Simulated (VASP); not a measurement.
# GdTl3 (Pm-3m) in VASP: a series of runs

The runs below take GdTl3 through single point, with PBEsol.

Program: VASP 6.6.1. These are calculated values, not measurements. Logs are shortened: lines on timing, memory, paths and dates and some standing lists are left out, and cuts for length are marked.

### Step 1. The cell of the first run

The structure is cubic, space group Pm-3m (No. 221). Conventional cell: a = 4.690 Å, b = 4.690 Å, c = 4.690 Å, α = 90.00°, β = 90.00°, γ = 90.00°. Within 4.4 Å of Gd (site symmetry m-3m) lie 12 Tl at 3.32 Å. Tl (site symmetry 4/mmm) has 4 Gd at 3.32 Å and 8 Tl at 3.32 Å within 4.4 Å.

### Step 2. Single point, PBEsol, collinear spin, ferromagnetic start

File INCAR:

```
ALGO = Normal ; EDIFF = 1E-6
ENCUT = 520 ; GGA = PS
ISIF = 2 ; ISMEAR = -1
ISPIN = 2 ; LASPH = True
LCHARG = False ; LMAXMIX = 6
LORBIT = 11 ; LREAL = False
LWAVE = False ; MAGMOM = 7 0 0 0
NBANDS = 40 ; NELM = 150
PREC = Accurate ; SIGMA = 0.05
```

File KPOINTS:

```
k-points
0
Gamma
  6 6 6
```

File POSCAR:

```
GdTl3
1.0
    4.6900000000      0.0000000000      0.0000000000
    0.0000000000      4.6900000000      0.0000000000
    0.0000000000      0.0000000000      4.6900000000
Gd Tl
1 3
Direct
    0.0000000000      0.0000000000      0.0000000000
    0.0000000000      0.5000000000      0.5000000000
    0.5000000000      0.0000000000      0.5000000000
    0.5000000000      0.5000000000      0.0000000000
```

Potentials or basis: VASP PAW PBE potentials, release 64 (Gd, Tl_d).

Started as:

```bash
cat potpaw_PBE.64/Gd/POTCAR potpaw_PBE.64/Tl_d/POTCAR > POTCAR
mpirun -np 1 vasp_std > vasp.out
```

OUTCAR:

```text
EDIFF = 1E-6
   ENCUT = 520
   GGA = PS
   ISIF = 2
   ISMEAR = -1
   ISPIN = 2
   LASPH = True
   LORBIT = 11
   LREAL = False
   NELM = 150
   PREC = Accurate

 ion  position               nearest neighbor table
   1  0.000  0.000  0.000-   2 3.32   3 3.32   4 3.32   2 3.32   3 3.32   2 3.32   4 3.32   2 3.32
                             3 3.32   4 3.32   3 3.32   4 3.32
   2  0.000  0.500  0.500-   1 3.32   3 3.32   4 3.32   1 3.32   4 3.32   1 3.32   3 3.32   1 3.32
                             3 3.32   4 3.32   4 3.32   3 3.32
   3  0.500  0.000  0.500-   1 3.32   2 3.32   4 3.32   1 3.32   4 3.32   2 3.32   4 3.32   4 3.32
                             1 3.32   2 3.32   1 3.32   2 3.32
   4  0.500  0.500  0.000-   1 3.32   2 3.32   3 3.32   2 3.32   3 3.32   1 3.32   3 3.32   3 3.32
                             1 3.32   2 3.32   2 3.32   1 3.32

  LATTYP: Found a simple cubic cell.
 ALAT       =     4.6900000000

  Lattice vectors:

 A1 = (   4.6900000000,   0.0000000000,   0.0000000000)
 A2 = (   0.0000000000,   4.6900000000,   0.0000000000)
 A3 = (   0.0000000000,   0.0000000000,   4.6900000000)

Analysis of symmetry for initial positions (statically):
=====================================================================
 Subroutine PRICEL returns:
 Original cell was already a primitive cell.

 Routine SETGRP: Setting up the symmetry group for a
 simple cubic supercell.

 Subroutine GETGRP returns: Found 48 space group operations
 (whereof 48 operations were pure point group operations)
 out of a pool of 48 trial point group operations.

The static configuration has the point symmetry O_h .

Analysis of symmetry for dynamics (positions and initial velocities):
=====================================================================
 Subroutine PRICEL returns:
 Original cell was already a primitive cell.

 Routine SETGRP: Setting up the symmetry group for a
 simple cubic supercell.

 Subroutine GETGRP returns: Found 48 space group operations
 (whereof 48 operations were pure point group operations)
 out of a pool of 48 trial point group operations.

The dynamic configuration has the point symmetry O_h .

Analysis of structural, dynamic, and magnetic symmetry:
=====================================================================
 Subroutine PRICEL returns:
 Original cell was already a primitive cell.

 Routine SETGRP: Setting up the symmetry group for a
 simple cubic supercell.

 Subroutine GETGRP returns: Found 48 space group operations
 (whereof 48 operations were pure point group operations)
 out of a pool of 48 trial point group operations.

The overall configuration has the point symmetry O_h .

 Subroutine INISYM returns: Found 48 space group operations
 (whereof 48 operations are pure point group operations),
 and found     1 'primitive' translations

----------------------------------------------------------------------------------------

                                     Primitive cell

  volume of cell :     103.1617

  direct lattice vectors                    reciprocal lattice vectors
     4.690000000  0.000000000  0.000000000     0.213219616  0.000000000  0.000000000
     0.000000000  4.690000000  0.000000000     0.000000000  0.213219616  0.000000000
     0.000000000  0.000000000  4.690000000     0.000000000  0.000000000  0.213219616

  length of vectors
     4.690000000  4.690000000  4.690000000     0.213219616  0.213219616  0.213219616

  position of ions in fractional coordinates (direct lattice)
     0.000000000  0.000000000  0.000000000
     0.000000000  0.500000000  0.500000000
     0.500000000  0.000000000  0.500000000
     0.500000000  0.500000000  0.000000000

  ion indices of the primitive-cell ions
   primitive index   ion index
                 1           1
                 2           2
                 3           3
                 4           4

----------------------------------------------------------------------------------------

 KPOINTS: k-points

Automatic generation of k-mesh.
 Grid dimensions read from file:
 generate k-points for:    6    6    6

 Generating k-lattice:

  Cartesian coordinates                     Fractional coordinates (reciprocal lattice)
     0.035536603  0.000000000  0.000000000     0.166666667  0.000000000  0.000000000
     0.000000000  0.035536603  0.000000000     0.000000000  0.166666667  0.000000000
     0.000000000  0.000000000  0.035536603     0.000000000  0.000000000  0.166666667

  Length of vectors
     0.035536603  0.035536603  0.035536603

  Shift w.r.t. Gamma in fractional coordinates (k-lattice)
     0.000000000  0.000000000  0.000000000

 Subroutine IBZKPT returns following result:
 ===========================================

 Found     20 irreducible k-points:

 Following reciprocal coordinates:
            Coordinates               Weight
  0.000000  0.000000  0.000000      1.000000
  0.166667  0.000000  0.000000      6.000000
  0.333333  0.000000  0.000000      6.000000
  0.500000  0.000000  0.000000      3.000000
  0.166667  0.166667  0.000000     12.000000
  0.333333  0.166667  0.000000     24.000000
[... 12 lines left out ...]
  0.500000  0.500000  0.333333      6.000000
  0.500000  0.500000  0.500000      1.000000
   k-points           NKPTS =     20   k-points in BZ     NKDIM =     20   number of bands    NBANDS=     40
   number of dos      NEDOS =    301   number of ions     NIONS =      4
   total plane-waves  NPLWV =  46656
   dimension x,y,z NGX =    36 NGY =   36 NGZ =   36
   dimension x,y,z NGXF=    72 NGYF=   72 NGZF=   72
   ions per type =               1   3
   NGX,Y,Z   is equivalent  to a cutoff of  12.76, 12.76, 12.76 a.u.
   NGXF,Y,Z  is equivalent  to a cutoff of  25.52, 25.52, 25.52 a.u.
 SYSTEM =  unknown system
   PREC   = accura    normal or accurate (medium, high low for compatibility)
   ISTART =      0    job   : 0-new  1-cont  2-samecut
   ICHARG =      2    charge: 1-file 2-atom 10-const
   ISPIN  =      2    spin polarized calculation?
   LNONCOLLINEAR =      F non collinear calculations
   LSORBIT =      F    spin-orbit coupling
   LASPH  =      T    aspherical Exc in radial PAW
   ENCUT  =  520.0 eV  38.22 Ry    6.18 a.u.   8.72  8.72  8.72*2*pi/ulx,y,z
   NELM   =    150;   NELMIN=  2; NELMDL= -5     # of ELM steps
   EDIFF  = 0.1E-05   stopping-criterion for ELM
   LREAL  =      F    real-space projection
   EDIFFG = 0.1E-04   stopping-criterion for IOM
   NSW    =      0    number of steps for IOM
   IBRION =     -1    ionic relax: 0-MD 1-quasi-New 2-CG
   NFREE  =      0    steps in history (QN), initial steepest desc. (CG)
   ISIF   =      2    stress and relaxation
   ISYM   =      2    0-nonsym 1-usesym 2-fastsym
   POTIM  = 0.5000    time-step for ionic-motion
   TEBEG  =    0.0;   TEEND  =   0.0 temperature during run
   PSTRESS=    0.0 pullay stress
   NELECT =      57.0000    total number of electrons
   NUPDOWN=      -1.0000    fix difference up-down
   EMIN   =  10.00;   EMAX   =-10.00  energy-range for DOS
   EFERMI =   0.00;   METHOD = LEGACY
   ISMEAR =    -1;   SIGMA  =   0.05  broadening in eV -4-tet -1-fermi 0-gaus
   EFERMI_NEDOS =   21; number of points for ismear=-14 and -15
   IALGO  =     38    algorithm
   IMIX   =      4    mixing-type and parameters
     AMIX     =   0.40;   BMIX     =  1.00
     AMIX_MAG =   1.60;   BMIX_MAG =  1.00
  volume/ion in A,a.u.               =      25.79       174.04
  Fermi-wavevector in a.u.,A,eV,Ry     =   1.343364  2.538589 24.553428  1.804626
  Thomas-Fermi vector in A             =   2.471444
   LORBIT       =     11    0 simple, 1 ext, 2 COOP (PROOUT), +10 PAW based schemes
   GGA     = PS    functional components
   LHFCALC =     F    Hartree Fock is set to
   AEXX    =    0.0000 exact exchange contribution
   IVDW    =     0    specifies the selected vdW correction
   LEPSILON=     F    determine dielectric tensor
   LRPA    =     F    only Hartree local field effects (RPA)
 spin polarized calculation
  energy-cutoff  :      520.00
  volume of cell :      103.16
 maximum number of plane-waves:      2801
 NGX is ok and might be reduce to    36
   NGX = 17   NGY = 17   NGZ = 17

 number of electron      56.9999997 magnetization       7.0746042

 Free energy of the ion-electron system (eV)
  ---------------------------------------------------
  ext. energy  EPLUGINS =         0.00000000
  ---------------------------------------------------
  free energy    TOTEN  =       -21.31852840 eV

  energy without entropy =      -21.30379686  energy(sigma->0) =      -21.31116263

 E-fermi :   6.7064     XC(G=0): -11.0123

 val. band max:        6.6773564195   @ k =   0.5000   0.3333   0.0000
 cond. band min:       6.7274227640   @ k =   0.1667   0.1667   0.1667
 fundamental gap:      0.0500663444
 Fermi energy:         6.7064269616

 spin component 1

 k-point     1 :       0.0000    0.0000    0.0000
  band No.  band energies     occupation
      1     -38.6196      1.00000
      2     -16.0318      1.00000
      3     -16.0318      1.00000
      4     -16.0318      1.00000
      5      -5.2762      1.00000
      6      -5.2419      1.00000
[... 32 lines left out ...]
     39      10.8163      0.00000
     40      10.8163      0.00000

 k-point     2 :       0.1667    0.0000    0.0000
  band No.  band energies     occupation
      1     -38.6195      1.00000
      2     -16.0425      1.00000
      3     -16.0325      1.00000
      4     -16.0325      1.00000
      5      -5.2253      1.00000
      6      -5.2234      1.00000
[... 763 lines left out ...]
     39      10.5143      0.00000
     40      14.0974      0.00000

 k-point    20 :       0.5000    0.5000    0.5000
  band No.  band energies     occupation
      1     -38.6181      1.00000
      2     -16.0555      1.00000
      3     -16.0555      1.00000
      4     -16.0555      1.00000
      5      -5.1119      1.00000
      6      -5.1087      1.00000
[... 32 lines left out ...]
     39      10.5630      0.00000
     40      15.4476      0.00000
 Fermi energy:         6.7064269616

 spin component 2

 k-point     1 :       0.0000    0.0000    0.0000
  band No.  band energies     occupation
      1     -35.5047      1.00000
      2     -13.8097      1.00000
      3     -13.8097      1.00000
      4     -13.8097      1.00000
      5      -5.2797      1.00000
      6      -5.2424      1.00000
[... 32 lines left out ...]
     39      11.0245      0.00000
     40      11.0245      0.00000

 k-point     2 :       0.1667    0.0000    0.0000
  band No.  band energies     occupation
      1     -35.5045      1.00000
      2     -13.8266      1.00000
      3     -13.8111      1.00000
      4     -13.8111      1.00000
      5      -5.2262      1.00000
      6      -5.2262      1.00000
[... 763 lines left out ...]
     39      11.4371      0.00000
     40      14.0913      0.00000

 k-point    20 :       0.5000    0.5000    0.5000
  band No.  band energies     occupation
      1     -35.5025      1.00000
      2     -13.8443      1.00000
      3     -13.8443      1.00000
      4     -13.8443      1.00000
      5      -5.1119      1.00000
      6      -5.1119      1.00000
[... 32 lines left out ...]
     39      11.5045      0.00000
     40      15.6085      0.00000

------------------------ aborting loop because EDIFF is reached ----------------------------------------

  FORCE on cell =-STRESS in cart. coord.  units (eV):
  Direction    XX          YY          ZZ          XY          YZ          ZX
  --------------------------------------------------------------------------------------
  -------------------------------------------------------------------------------------
  Total        0.2309209      0.2309209      0.2309209      0.0000000     -0.0000000     -0.0000000
  in kB        3.5863716      3.5863716      3.5863716      0.0000000     -0.0000000     -0.0000000
  external PRESSURE =       3.5863716 kB  Pullay stress =       0.0000000 kB

 VOLUME and BASIS-vectors are now :
 -----------------------------------------------------------------------------
  energy-cutoff  :      520.00
  volume of cell :      103.16
      direct lattice vectors                 reciprocal lattice vectors
     4.690000000  0.000000000  0.000000000     0.213219616  0.000000000  0.000000000
     0.000000000  4.690000000  0.000000000     0.000000000  0.213219616  0.000000000
     0.000000000  0.000000000  4.690000000     0.000000000  0.000000000  0.213219616

 POSITION                                       TOTAL-FORCE (eV/Angst)
 -----------------------------------------------------------------------------------
      0.00000      0.00000      0.00000         0.000000      0.000000      0.000000
      0.00000      2.34500      2.34500         0.000000      0.000000      0.000000
      2.34500      0.00000      2.34500         0.000000      0.000000      0.000000
      2.34500      2.34500      0.00000         0.000000      0.000000      0.000000
 -----------------------------------------------------------------------------------
    total drift:                                0.000000      0.000000      0.000000

  FREE ENERGIE OF THE ION-ELECTRON SYSTEM (eV)
  ---------------------------------------------------
  free  energy   TOTEN  =       -21.3185283957 eV

  energy  without entropy=      -21.3037968587  energy(sigma->0) =      -21.31116263

 total charge

# of ion       s       p       d       f       tot
--------------------------------------------------
    1        2.023   5.570   0.551   7.038  15.183
    2        1.103   0.569   9.625   0.000  11.297
    3        1.103   0.569   9.625   0.000  11.297
    4        1.103   0.569   9.625   0.000  11.297
--------------------------------------------------
tot          5.332   7.279  29.426   7.038  49.075

 magnetization (x)

# of ion       s       p       d       f       tot
--------------------------------------------------
    1       -0.002  -0.074   0.108   6.762   6.794
    2       -0.004  -0.001   0.001   0.000  -0.004
    3       -0.004  -0.001   0.001   0.000  -0.004
    4       -0.004  -0.001   0.001   0.000  -0.004
--------------------------------------------------
tot         -0.013  -0.079   0.112   6.762   6.782
```

Run time: 2.1 min. Hardware: 1 thread of AMD EPYC 9R45 (Zen 5), shared host; peak memory 0.3 GiB.

Results:

| Quantity | Value |
| --- | --- |
| Free energy | -21.3185 eV |
| Pressure | 0.4 GPa |
| Net moment | 7.07 μB per cell |
| Site moments | Gd +6.79; Tl -0.00 μB |
| Valence electrons inside the program's atomic spheres | Gd 15.18; Tl 11.30 |

Caveat: the PAW data sets were made with another functional, which shifts forces and pressure a little; spin-orbit coupling is left out, which moves the levels of the heavy elements; semilocal functionals describe open f shells poorly, which spoils levels, moments and volumes. The state reached can hang on the start; a lower one may exist.

### Step 3. Single point, PBEsol, collinear spin, ferromagnetic start

File INCAR:

```
SYSTEM = GdTl3
PREC = Accurate
ENCUT = 520
EDIFF = 1E-7
ISMEAR = -1
SIGMA = 0.05
LREAL = .False.
LASPH = .True.
NELM = 150
ALGO = Normal
ISIF = 2
LWAVE = .False.
LCHARG = .False.
ISPIN = 2
MAGMOM = 7 0 0 0
LORBIT = 11
LMAXMIX = 6
GGA = PS
NBANDS = 40
```

File KPOINTS:

```
regular mesh
0
Gamma
  6 6 6
  0 0 0
```

POSCAR is that of step 2.

Potentials or basis: VASP PAW PBE potentials, release 64 (Gd, Tl_d).

Started as:

```bash
cat potpaw_PBE.64/Gd/POTCAR potpaw_PBE.64/Tl_d/POTCAR > POTCAR
mpirun -np 1 vasp_std > vasp.out
```

Wall time 2.6 min (1 thread of AMD EPYC 9R45 (Zen 5), shared host); peak memory 0.3 GiB.

Results (log left out):

- Free energy: -21.3185 eV
- Pressure: 0.2 GPa
- Net moment: 7.07 μB per cell
- Site moments: Gd +6.80; Tl -0.00 μB
- Valence electrons inside the program's atomic spheres: Gd 15.18; Tl 11.30

Levels at points of the mesh, in eV from the Fermi level:
Spin up:
```
           k point  band 29  band 30  band 31  band 32  band 33  band 34  band 35  band 36
(0.00, 0.00, 0.00)    -3.93    -1.27    -1.27    -1.27     2.18     2.18     2.18     2.74
(0.50, 0.00, 0.00)    -3.15    -1.30    -1.30    -0.84     1.07     2.01     2.01     2.12
(0.50, 0.50, 0.00)    -4.72    -3.58    -0.32    -0.32     1.15     2.25     2.32     2.57
(0.50, 0.50, 0.50)    -4.75    -3.30    -2.07    -2.07    -2.07     2.39     2.83     2.83
```
Spin down:
| k point | band 23 | band 24 | band 25 | band 26 | band 27 | band 28 |
| --- | --- | --- | --- | --- | --- | --- |
| (0.00, 0.00, 0.00) | -1.29 | -1.29 | -1.29 | 0.30 | 0.30 | 0.30 |
| (0.50, 0.00, 0.00) | -1.06 | -1.06 | -0.50 | 0.29 | 0.29 | 0.40 |
| (0.50, 0.50, 0.00) | -3.37 | 0.08 | 0.08 | 0.33 | 0.33 | 0.40 |
| (0.50, 0.50, 0.50) | -3.42 | -1.90 | -1.90 | -1.90 | 0.40 | 0.40 |

Caveat: the PAW data sets were made with another functional, which shifts forces and pressure a little; spin-orbit coupling is left out, which moves the levels of the heavy elements; semilocal functionals describe open f shells poorly, which spoils levels, moments and volumes. The state reached can hang on the start; a lower one may exist.

### Step 4. Single point, PBEsol, collinear spin, ferromagnetic start (27.34 Å³/atom)

This run uses another cell than the first one, of 27.34 Å³/atom.

File INCAR:

```
SYSTEM = GdTl3
ALGO     = Normal         ! electronic algorithm
EDIFF    = 1E-6           ! SCF threshold, eV
ENCUT    = 520            ! plane-wave cutoff, eV
GGA      = PS             ! functional
ISIF     = 2              ! what is computed and relaxed
ISMEAR   = -1             ! smearing method
ISPIN    = 2              ! spin polarisation
LASPH    = .TRUE.         ! aspherical terms in the spheres
LCHARG   = .FALSE.        ! write CHGCAR
LMAXMIX  = 6              ! l up to which the mixer works
LORBIT   = 11             ! projections on sites
LREAL    = .FALSE.        ! projectors in reciprocal space
LWAVE    = .FALSE.        ! write WAVECAR
MAGMOM   = 7 0 0 0        ! initial moments
NBANDS   = 40             ! bands
NELM     = 150            ! most SCF steps
PREC     = Accurate       ! precision mode
SIGMA    = 0.05           ! smearing width, eV
```

File KPOINTS:

```
k-points
0
G
  6 6 6
  0 0 0
```

File POSCAR:

```
GdTl3
1.0
    4.7819841372      0.0000000000      0.0000000000
    0.0000000000      4.7819841372      0.0000000000
    0.0000000000      0.0000000000      4.7819841372
Gd Tl
1 3
Direct
    0.0000000000      0.0000000000      0.0000000000
    0.0000000000      0.5000000000      0.5000000000
    0.5000000000      0.0000000000      0.5000000000
    0.5000000000      0.5000000000      0.0000000000
```

Started as:

```bash
cat potpaw_PBE.64/Gd/POTCAR potpaw_PBE.64/Tl_d/POTCAR > POTCAR
mpirun -np 1 vasp_std > vasp.out
```

It took 3.5 min on 1 thread of AMD EPYC 9R45 (Zen 5), shared host; peak memory 0.31 GiB.

Results (log left out):

* Free energy: -21.2703 eV
* Pressure: -2.7 GPa
* Net moment: 7.04 μB per cell
* Site moments: Gd +6.78; Tl -0.01 μB
* Valence electrons inside the program's atomic spheres: Gd 15.16; Tl 11.26

Levels at points of the mesh, in eV from the Fermi level:
Spin up:
| k point | band 28 | band 29 | band 30 | band 31 | band 32 | band 33 | band 34 | band 35 | band 36 | band 37 |
| --- | --- | --- | --- | --- | --- | --- | --- | --- | --- | --- |
| (0.00, 0.00, 0.00) | -4.01 | -4.01 | -1.18 | -1.18 | -1.18 | 2.05 | 2.05 | 2.05 | 2.49 | 2.49 |
| (0.50, 0.00, 0.00) | -4.79 | -3.32 | -1.19 | -1.19 | -0.77 | 0.89 | 1.87 | 1.87 | 2.01 | 2.79 |
| (0.50, 0.50, 0.00) | -4.78 | -4.78 | -3.41 | -0.27 | -0.27 | 1.08 | 2.16 | 2.17 | 2.35 | 2.35 |
| (0.50, 0.50, 0.50) | -4.80 | -4.80 | -3.06 | -1.98 | -1.98 | -1.98 | 2.07 | 2.68 | 2.68 | 3.57 |
Spin down:
| k point | band 22 | band 23 | band 24 | band 25 | band 26 | band 27 | band 28 | band 29 |
| --- | --- | --- | --- | --- | --- | --- | --- | --- |
| (0.00, 0.00, 0.00) | -3.96 | -1.20 | -1.20 | -1.20 | 0.24 | 0.24 | 0.24 | 0.38 |
| (0.50, 0.00, 0.00) | -3.49 | -0.96 | -0.96 | -0.43 | 0.24 | 0.24 | 0.34 | 0.39 |
| (0.50, 0.50, 0.00) | -6.15 | -3.21 | 0.12 | 0.12 | 0.27 | 0.27 | 0.33 | 0.36 |
| (0.50, 0.50, 0.50) | -5.77 | -3.17 | -1.82 | -1.82 | -1.82 | 0.33 | 0.33 | 0.33 |

Caveat: the PAW data sets were made with another functional, which shifts forces and pressure a little; spin-orbit coupling is left out, which moves the levels of the heavy elements; semilocal functionals describe open f shells poorly, which spoils levels, moments and volumes. The state reached can hang on the start; a lower one may exist.
